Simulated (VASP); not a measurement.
# The (1 0 0) face of GaNi: what the settings do to the work function, part 5 of 6

Aim: find which settings matter for a slab model of the (1 0 0) face of GaNi, and what they cost. The start is a cell from a database of measured crystal structures.

VASP 6.6.1, plane waves and PAW; the level of theory is named at each step.

So far, highest filled level below the vacuum (eV): step 2 (the base run) 4.45; step 11 (a lower cutoff, ENCUT 270) 4.51; step 12 (a lower cutoff, ENCUT 360) 4.46; step 13 (another smearing width, SIGMA 0.02) 4.46; step 14 (another smearing width, SIGMA 0.4) 4.40.

The database entry behind the starting cell differs from later determinations by our own check (about 0.2 % long), so it need not match the best structure at ambient conditions.

## 16. Another level, functional LDA

This step: LDA, spin-polarised from a ferromagnetic start; plane waves and PAW (Ga_d, Ni_pv) (VASP 6.6.1).

Beside the numerical settings stands the choice of exchange and correlation.

Input file INCAR:

```
SYSTEM = Ga4Ni3
PREC = Normal
ENCUT = 450
EDIFF = 1E-06
NELM = 120
ISMEAR = 0
SIGMA = 0.05
LREAL = .FALSE.
ALGO = Normal
GGA = CA
NBANDS = 65
ISPIN = 2
MAGMOM = 0 0 0 0 1 1 1
LMAXMIX = 4
LORBIT = 11
LWAVE = .FALSE.
LCHARG = .FALSE.
KPAR = 4
IDIPOL = 3
LDIPOL = .TRUE.
DIPOL = 0.5 0.5 0.5
LVHAR = .TRUE.
LVACPOTAV = .TRUE.
```

Input file POSCAR:

```
Ga4Ni3
1.0
    2.8860000000      0.0000000000      0.0000000000
    0.0000000000      2.8860000000      0.0000000000
    0.0000000000      0.0000000000     23.6580000000
Ga Ni
4 3
Direct
    0.0000000000      0.0000000000      0.3170175000
    0.0000000000      0.0000000000      0.4390058300
    0.0000000000      0.0000000000      0.5609941700
    0.0000000000      0.0000000000      0.6829825000
    0.5000000000      0.5000000000      0.3780116700
    0.5000000000      0.5000000000      0.5000000000
    0.5000000000      0.5000000000      0.6219883300
```

Input file KPOINTS:

```
Automatic mesh
0
Gamma
9 9 1
0 0 0
```

Potentials, in the order of the species: Ga_d and Ni_pv (PBE family, release 64).

On the command line:

```console
> mpirun -np 4 vasp_std
```

The program printed:

```text
[banner, memory and clock lines left out]
running    4 mpi-ranks, on    1 nodes
 distrk:  each k-point on    1 cores,    4 groups
 distr:  one band on    1 cores,    1 groups

 POSCAR found type information on POSCAR GaNi
 POSCAR found :  2 types and       7 ions
 [... a notice as in an earlier step ...]

 LDA part: xc-table for (Slater(with rela. corr.)+CA(PZ))
 , standard interpolation
 POSCAR, INCAR and KPOINTS ok, starting setup
 FFT: planning ... GRIDC
 FFT: planning ... GRID_SOFT
 FFT: planning ... GRID
 WAVECAR not read
 entering main loop
       N       E                     dE             d eps       ncg     rms          rms(c)
DAV:   1     0.117507427903E+04    0.11751E+04   -0.51904E+04  4965   0.222E+03
DAV:   2     0.128643273116E+03   -0.10464E+04   -0.10050E+04  3948   0.740E+02
DAV:   3    -0.298140241523E+02   -0.15846E+03   -0.15366E+03  4459   0.235E+02
DAV:   4    -0.387614724280E+02   -0.89474E+01   -0.88766E+01  4661   0.574E+01
DAV:   5    -0.390273158415E+02   -0.26584E+00   -0.26560E+00  4880   0.102E+01    0.199E+01
DAV:   6    -0.430143474467E+02   -0.39870E+01   -0.53789E+01  4304   0.637E+01    0.304E+01
DAV:   7    -0.356813531296E+02    0.73330E+01   -0.15623E+01  4612   0.416E+01    0.627E+00
DAV:   8    -0.357690068662E+02   -0.87654E-01   -0.38733E+00  5170   0.211E+01    0.778E+00
DAV:   9    -0.354605061351E+02    0.30850E+00   -0.14256E+00  4675   0.122E+01    0.307E+00
DAV:  10    -0.354274699426E+02    0.33036E-01   -0.25429E-01  4672   0.357E+00    0.209E+00
DAV:  11    -0.354623257812E+02   -0.34856E-01   -0.85898E-02  4554   0.359E+00    0.171E+00
DAV:  12    -0.355020730186E+02   -0.39747E-01   -0.11577E-01  5037   0.541E+00    0.163E+00
DAV:  13    -0.355323748884E+02   -0.30302E-01   -0.84690E-02  4983   0.285E+00    0.891E-01
DAV:  14    -0.355538732484E+02   -0.21498E-01   -0.13660E-02  4499   0.169E+00    0.565E-01
DAV:  15    -0.355784725038E+02   -0.24599E-01   -0.12668E-02  4136   0.600E-01    0.330E-01
DAV:  16    -0.355808159766E+02   -0.23435E-02   -0.15800E-03  4356   0.504E-01    0.185E-01
DAV:  17    -0.355835319105E+02   -0.27159E-02   -0.13815E-03  4309   0.266E-01    0.965E-02
DAV:  18    -0.355848633993E+02   -0.13315E-02   -0.58035E-04  4308   0.219E-01    0.644E-02
DAV:  19    -0.355859716181E+02   -0.11082E-02   -0.25891E-04  4364   0.653E-02    0.481E-02
DAV:  20    -0.355872033260E+02   -0.12317E-02   -0.26298E-04  3815   0.614E-02    0.347E-02
DAV:  21    -0.355878468402E+02   -0.64351E-03   -0.97063E-05  4191   0.619E-02    0.322E-02
DAV:  22    -0.355881066005E+02   -0.25976E-03   -0.69287E-05  3850   0.511E-02    0.143E-02
DAV:  23    -0.355881505158E+02   -0.43915E-04   -0.10025E-05  3585   0.124E-02    0.896E-03
DAV:  24    -0.355881711113E+02   -0.20595E-04   -0.23636E-06  2917   0.965E-03    0.512E-03
DAV:  25    -0.355881847700E+02   -0.13659E-04   -0.11127E-06  2742   0.470E-03    0.325E-03
DAV:  26    -0.355881989359E+02   -0.14166E-04   -0.15003E-06  2709   0.451E-03    0.166E-03
DAV:  27    -0.355882074052E+02   -0.84693E-05   -0.13338E-06  2718   0.406E-03    0.981E-04
DAV:  28    -0.355882104518E+02   -0.30466E-05   -0.37350E-07  2541   0.334E-03    0.703E-04
DAV:  29    -0.355882117484E+02   -0.12966E-05   -0.14918E-07  2469   0.261E-03    0.342E-04
DAV:  30    -0.355882122159E+02   -0.46756E-06   -0.61952E-08  2509   0.184E-03
 [... a notice as in an earlier step ...]

   1 F= -.35588212E+02 E0= -.35585533E+02  d E =-.535862E-02  mag=     0.0000
```

Wall time 41 s (4 MPI ranks of Intel Xeon 6975P-C (Granite Rapids), shared host); peak memory 1.2 GiB.

From OUTCAR (step 16):

```text
   NELECT =     100.0000    total number of electrons

 E-fermi :   1.0654

 spin component 1
 k-point     1 :       0.0000    0.0000    0.0000
  band No.  band energies     occupation
    ...
     46      -0.3365      1.00000
     47      -0.3364      1.00000
     48      -0.2972      1.00000
     49       0.3763      1.00000
     50       0.5416      1.00000
     51       1.8305      0.00000
     52       3.8590      0.00000
     53       5.3880      0.00000
     54       5.9207      0.00000
     55       6.4228      0.00000
    ...

 k-point     2 :       0.1111    0.0000    0.0000
  band No.  band energies     occupation
    ...
     46      -0.4311      1.00000
     47      -0.3787      1.00000
     48      -0.3614      1.00000
     49       0.3989      1.00000
     50       0.6744      1.00000
     51       2.0874      0.00000
     52       4.1446      0.00000
     53       4.7318      0.00000
     54       5.6036      0.00000
     55       5.7390      0.00000
    ...

  Total       -5.4132466     -5.4132466     -2.6417149      0.0000000     -0.0000000      0.0000000
  in kB      -44.0146965    -44.0146965    -21.4795831      0.0000000     -0.0000000      0.0000000
  external PRESSURE =     -36.5029920 kB  Pullay stress =       0.0000000 kB

 POSITION                                       TOTAL-FORCE (eV/Angst)
 -----------------------------------------------------------------------------------
      0.00000      0.00000      7.50000         0.000000      0.000000      0.172891
      0.00000      0.00000     10.38600         0.000000      0.000000     -0.036891
      0.00000      0.00000     13.27200         0.000000      0.000000      0.036891
      0.00000      0.00000     16.15800         0.000000      0.000000     -0.172891
      1.44300      1.44300      8.94300        -0.000000     -0.000000      0.134670
      1.44300      1.44300     11.82900         0.000000      0.000000     -0.000000
      1.44300      1.44300     14.71500         0.000000     -0.000000     -0.134670
 -----------------------------------------------------------------------------------
    total drift:                                0.000000      0.000000      0.000000

  FREE ENERGIE OF THE ION-ELECTRON SYSTEM (eV)
  ---------------------------------------------------
  free  energy   TOTEN  =       -35.5882122159 eV

  energy  without entropy=      -35.5828535973  energy(sigma->0) =      -35.58553291

 vacuum level on the upper side and lower side of the slab         5.723         5.723

 magnetization (x)
# of ion       s       p       d       tot
------------------------------------------
    1       -0.000  -0.000  -0.000  -0.000
    2        0.000   0.000  -0.000   0.000
    3        0.000   0.000  -0.000   0.000
    4       -0.000  -0.000  -0.000  -0.000
    5       -0.000   0.000   0.000   0.000
    6       -0.000  -0.000   0.000  -0.000
    7       -0.000   0.000   0.000   0.000
--------------------------------------------------
tot         -0.000   0.000   0.000   0.000

[... 9 parts as in an earlier step ...]

[... 13 further parts left out ...]
```

The PAW data sets were made with PBE, though LDA sets exist; this is a small mismatch.

This step gave:

| Property | Result |
| --- | --- |
| electronic cycles | 30 |
| free energy (TOTEN) | -35.59 eV |
| energy at zero smearing | -35.59 eV |
| Fermi energy | 1.065 eV |
| vacuum levels | 5.723, 5.723 eV |
| work functions of the upper and lower face | 4.658, 4.658 eV |
| highest filled level below the vacuum | 4.658 eV |

Force by atom:

| atom | x (eV/Å) | y (eV/Å) | z (eV/Å) | size |
| --- | --- | --- | --- | --- |
| Ga1 | 0.000 | 0.000 | 0.173 | 0.173 |
| Ga2 | 0.000 | 0.000 | -0.037 | 0.037 |
| Ga3 | 0.000 | 0.000 | 0.037 | 0.037 |
| Ga4 | 0.000 | 0.000 | -0.173 | 0.173 |
| Ni5 | 0.000 | 0.000 | 0.135 | 0.135 |
| Ni6 | 0.000 | 0.000 | 0.000 | 0.000 |
| Ni7 | 0.000 | 0.000 | -0.135 | 0.135 |

Against the base run its depth below the vacuum changes by +0.21 eV.

## 17. Another level, functional PBE

This step: PBE, spin-polarised from a ferromagnetic start; plane waves and PAW (Ga_d, Ni_pv) (VASP 6.6.1).

Edit INCAR of step 16 so:

```diff
@@ -9,3 +9,3 @@
 ALGO = Normal
-GGA = CA
+GGA = PE
 NBANDS = 65
```

POSCAR is that of step 16.

KPOINTS is that of step 16.

On the command line:

```console
> mpirun -np 4 vasp_std
```

The program printed:

```text
[banner, memory and clock lines left out]
running    4 mpi-ranks, on    1 nodes
[...]
LDA part: xc-table for (Slater+PW92), standard interpolation
 POSCAR, INCAR and KPOINTS ok, starting setup
[...]
entering main loop
       N       E                     dE             d eps       ncg     rms          rms(c)
DAV:   1     0.117514043749E+04    0.11751E+04   -0.52049E+04  4981   0.223E+03
DAV:   2     0.134330929439E+03   -0.10408E+04   -0.99970E+03  3908   0.743E+02
DAV:   3    -0.225126256953E+02   -0.15684E+03   -0.15228E+03  4469   0.233E+02
DAV:   4    -0.312859428553E+02   -0.87733E+01   -0.87097E+01  4718   0.570E+01
[...]
DAV:  31    -0.290909808867E+02   -0.20641E-05   -0.21482E-07  2557   0.335E-03    0.597E-04
DAV:  32    -0.290909827023E+02   -0.18156E-05   -0.24971E-07  2525   0.287E-03    0.390E-04
DAV:  33    -0.290909830831E+02   -0.38083E-06   -0.87993E-08  2551   0.214E-03
 [... a notice as in an earlier step ...]

   1 F= -.29090983E+02 E0= -.29088358E+02  d E =-.524949E-02  mag=    -0.0000
```

Wall time 47 s (4 MPI ranks); peak memory 1.4 GiB; 3.1 min of CPU time.

From OUTCAR (step 17):

```text
  Total        1.2057847      1.2057847      3.2321863      0.0000000      0.0000000     -0.0000000
  in kB        9.8041434      9.8041434     26.2806608      0.0000000      0.0000000     -0.0000000
  external PRESSURE =      15.2963159 kB  Pullay stress =       0.0000000 kB

 POSITION                                       TOTAL-FORCE (eV/Angst)
 -----------------------------------------------------------------------------------
      0.00000      0.00000      7.50000        -0.000000     -0.000000     -0.469065
      0.00000      0.00000     10.38600         0.000000      0.000000     -0.029825
      0.00000      0.00000     13.27200        -0.000000      0.000000      0.029825
      0.00000      0.00000     16.15800         0.000000      0.000000      0.469065
      1.44300      1.44300      8.94300        -0.000000      0.000000      0.060396
      1.44300      1.44300     11.82900        -0.000000      0.000000     -0.000000
      1.44300      1.44300     14.71500        -0.000000      0.000000     -0.060396
 -----------------------------------------------------------------------------------
    total drift:                                0.000000      0.000000      0.000000

  FREE ENERGIE OF THE ION-ELECTRON SYSTEM (eV)
  ---------------------------------------------------
  free  energy   TOTEN  =       -29.0909830831 eV

  energy  without entropy=      -29.0857335927  energy(sigma->0) =      -29.08835834

 magnetization (x)
# of ion       s       p       d       tot
------------------------------------------
    1       -0.000  -0.000   0.000  -0.000
    2       -0.000   0.000   0.000  -0.000
    3       -0.000   0.000   0.000  -0.000
    4       -0.000  -0.000   0.000  -0.000
    5       -0.000  -0.000  -0.000  -0.000
    6       -0.000   0.000   0.000  -0.000
    7       -0.000  -0.000  -0.000  -0.000
--------------------------------------------------
tot         -0.000  -0.000  -0.000  -0.000

[... 2 parts as in an earlier step ...]

[... 1 further part left out ...]
[key lines of the parts left out:]
E-fermi :   1.4055
```

Against the base run its depth below the vacuum changes by -0.08 eV.

## 18. Another level, functional RPBE

This step: RPBE, spin-polarised from a ferromagnetic start; plane waves and PAW (Ga_d, Ni_pv) (VASP 6.6.1).

Edit INCAR of step 17 so:

```diff
@@ -9,3 +9,3 @@
 ALGO = Normal
-GGA = PE
+GGA = RP
 NBANDS = 65
```

POSCAR is that of step 17.

KPOINTS is that of step 17.

On the command line:

```console
> mpirun -np 4 vasp_std
```

The program printed:

```text
[... set-up lines as in an earlier step ...]
 entering main loop
       N       E                     dE             d eps       ncg     rms          rms(c)
DAV:   1     0.118011820849E+04    0.11801E+04   -0.52026E+04  4966   0.223E+03
DAV:   2     0.137064316410E+03   -0.10431E+04   -0.10020E+04  3908   0.744E+02
DAV:   3    -0.192604280359E+02   -0.15632E+03   -0.15173E+03  4452   0.233E+02
DAV:   4    -0.279009383317E+02   -0.86405E+01   -0.85692E+01  4679   0.562E+01
[...]
DAV:  30    -0.259544361778E+02   -0.46984E-05   -0.33100E-06  2980   0.770E-03    0.918E-04
DAV:  31    -0.259544373925E+02   -0.12147E-05   -0.11697E-06  2817   0.513E-03    0.647E-04
DAV:  32    -0.259544381613E+02   -0.76886E-06   -0.40557E-07  2566   0.305E-03
 [... a notice as in an earlier step ...]

   1 F= -.25954438E+02 E0= -.25951734E+02  d E =-.540868E-02  mag=    -0.0002
```

The job ended after 47 s (4 MPI ranks; peak memory 1.4 GiB).

Parts of OUTCAR (step 18):

```text
  Total        3.4579751      3.4579751      5.1756938      0.0000000      0.0000000      0.0000000
  in kB       28.1165328     28.1165328     42.0831727      0.0000000      0.0000000      0.0000000
  external PRESSURE =      32.7720795 kB  Pullay stress =       0.0000000 kB

 POSITION                                       TOTAL-FORCE (eV/Angst)
 -----------------------------------------------------------------------------------
      0.00000      0.00000      7.50000        -0.000000     -0.000000     -0.680294
      0.00000      0.00000     10.38600        -0.000000      0.000000     -0.023896
      0.00000      0.00000     13.27200         0.000000     -0.000000      0.023896
      0.00000      0.00000     16.15800         0.000000     -0.000000      0.680294
      1.44300      1.44300      8.94300         0.000000      0.000000      0.031725
      1.44300      1.44300     11.82900         0.000000     -0.000000      0.000000
      1.44300      1.44300     14.71500        -0.000000     -0.000000     -0.031725
 -----------------------------------------------------------------------------------
    total drift:                                0.000000      0.000000      0.000000

  FREE ENERGIE OF THE ION-ELECTRON SYSTEM (eV)
  ---------------------------------------------------
  free  energy   TOTEN  =       -25.9544381613 eV

  energy  without entropy=      -25.9490294856  energy(sigma->0) =      -25.95173382

 magnetization (x)
# of ion       s       p       d       tot
------------------------------------------
    1       -0.000  -0.000  -0.000  -0.000
    2       -0.000   0.000   0.000   0.000
    3       -0.000   0.000   0.000   0.000
    4       -0.000  -0.000  -0.000  -0.000
    5       -0.000  -0.000  -0.000  -0.000
    6       -0.000   0.000   0.000   0.000
    7       -0.000  -0.000  -0.000  -0.000
--------------------------------------------------
tot         -0.000  -0.000  -0.000  -0.000

[... 2 parts as in an earlier step ...]

[... 1 further part left out ...]
[key lines of the parts left out:]
E-fermi :   1.5416
```

Against the base run its depth below the vacuum changes by -0.21 eV.

[end of part 5 of 6]

[Lines on the potential files, build, host, timing and source positions are cut from VASP's logs without a mark.]

[Logs are printed without paths, hosts, clocks, repeated set-up lines and the standing remarks that a program may print on its own settings, such as how far it seeks lower states.]

[Hosts, paths, dates, database ids (printed as entryN), source tags and the programs' standing remarks are cut or masked in the printed files.]

[Runs that stopped without an error message from VASP are left out.]

[In band tables of VASP the shares of atoms and orbitals are scaled to a sum of 1 inside the atoms' spheres.]
